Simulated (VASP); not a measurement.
Energy against volume of bcc Cr, in the two-atom cell of the AFM order. The final moments weren't checked. All values below come from optB86b-vdW, VASP's PBE PAW potentials (set 64) (plane waves; VASP 6.6.1).

```csv
V (Å³/atom),E (eV/atom)
10.593,-6.68361
10.931,-6.71404
11.269,-6.72421
11.607,-6.71692
11.945,-6.69465
```

Task: Fit a third-order Birch-Murnaghan equation of state.

Result: 
```json
{
 "volume_per_atom": "11.29 Å^3/atom",
 "bulk_modulus": "273 GPa",
 "pressure_derivative_of_the_bulk_modulus": "4.02",
 "lattice_constant_a": "2.826 Å"
}
```

Measured: a 2.877 Å at 0 K (computed value off by -1.8 %), as given by H. Levämäki et al., Physical Review B (2014), arXiv:1402.3671 [corrected for temperature and zero-point phonon effects].

The high bulk modulus and small lattice constant suggest that the moments collapsed, so that this is in effect the curve of nonmagnetic bcc Cr; antiferromagnetic Cr with sizeable moments is softer and larger. The cell was relaxed first, which changed the volume by -5 %.
